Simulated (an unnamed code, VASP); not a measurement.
HfMoC2 in VASP and in the unnamed code

Contents of INCAR:

```
ALGO     = Normal         # electronic algorithm
EDIFF    = 1E-6           # SCF threshold, eV
ENCUT    = 520            # plane-wave cutoff, eV
GGA      = PE             # functional
ISIF     = 2              # what is computed and relaxed
ISMEAR   = -1             # smearing method
LASPH    = T              # aspherical terms in the spheres
LCHARG   = T              # write CHGCAR
LELF     = T              # ELF
LREAL    = F              # projectors in reciprocal space
LVHAR    = T            
LWAVE    = F              # write WAVECAR
NBANDS   = 24             # bands
NELM     = 80             # most SCF steps
PREC     = Accurate       # precision mode
SIGMA    = 0.1            # smearing width, eV
```

File KPOINTS:

```
k-points
0
Gamma
  5 5 4
```

POSCAR

```
HfMoC2
1.0
    3.2670000000     -0.0400900000      0.0517900000
   -0.0400900000      3.2546000000     -0.0112900000
    0.0727900000     -0.0158600000      4.5044000000
Hf Mo C
1 1 2
Direct
    0.0187300000      0.9801900000      0.9896300000
    0.5213800000      0.4956300000      0.5022600000
    0.9900656895      0.0183049033      0.4697502269
    0.4756000000      0.5198300000      0.0385700000
```

Input for the unnamed code:

```yaml
crystal:
  lattice:
    - [3.267, -0.04009, 0.05179]
    - [-0.04009, 3.2546, -0.01129]
    - [0.07279, -0.01586, 4.5044]
  atoms:
    - { symbol: Hf, position: [0.01873, 0.98019, 0.98963] }
    - { symbol: Mo, position: [0.52138, 0.49563, 0.50226] }
    - { symbol: C, position: [0.9900656894869001, 0.018304903272505287, 0.4697502269335361] }
    - { symbol: C, position: [0.4756, 0.51983, 0.03857] }
basis:
  ecutwfc: 540.0
  xc_grid: 2
kpoints:
  mp_grid:
    grid: [5, 5, 4]
hamiltonian:
  xc: pbe
scf:
  convergence:
    dr2_threshold: 1.0e-09
  occupations:
    method: fermi_dirac
    width: 0.1
output:
  forces: true
  stress: true
```

The cell comes from a database or a generator and needn't be the stable form of this composition.

Alike in both runs: task single point; functional PBE; k mesh 5 × 5 × 4; occupations fermi-dirac, width 0.1 eV; no spin polarisation.

|  | VASP | unnamed code |
| --- | --- | --- |
| version | VASP 6.6.1 | unnamed code |
| potentials or method | VASP PAW PBE potentials, release 64 (Hf_pv, Mo_sv, C) | plane waves, PAW |
| plane-wave cutoff (eV) | 520 | 540 |
| valence electrons in the cell | 32 | 48 |

```tsv
	VASP	unnamed code	unnamed code less VASP
pressure (GPa)	-8.2	-8.0	+0.16
largest component of the traceless stress (GPa)	7.57	7.46	-0.105
rms of the force components (eV/Å)	1.031	1.031	-0.0002
```

Atom by atom the forces differ by 0.005 eV/Å (rms over components). The two sets of potentials don't hold the same shells in valence. The unnamed code warned: «stress_scf_threshold_loose».

Caveats: the k mesh is coarse (spacing up to 0.39 Å⁻¹), so the values aren't converged; forces of over 1 eV/Å show positions far from the minimum, so gaps and moduli don't describe the material at rest. The runs have no spin-orbit coupling, so splittings on Hf are missing.
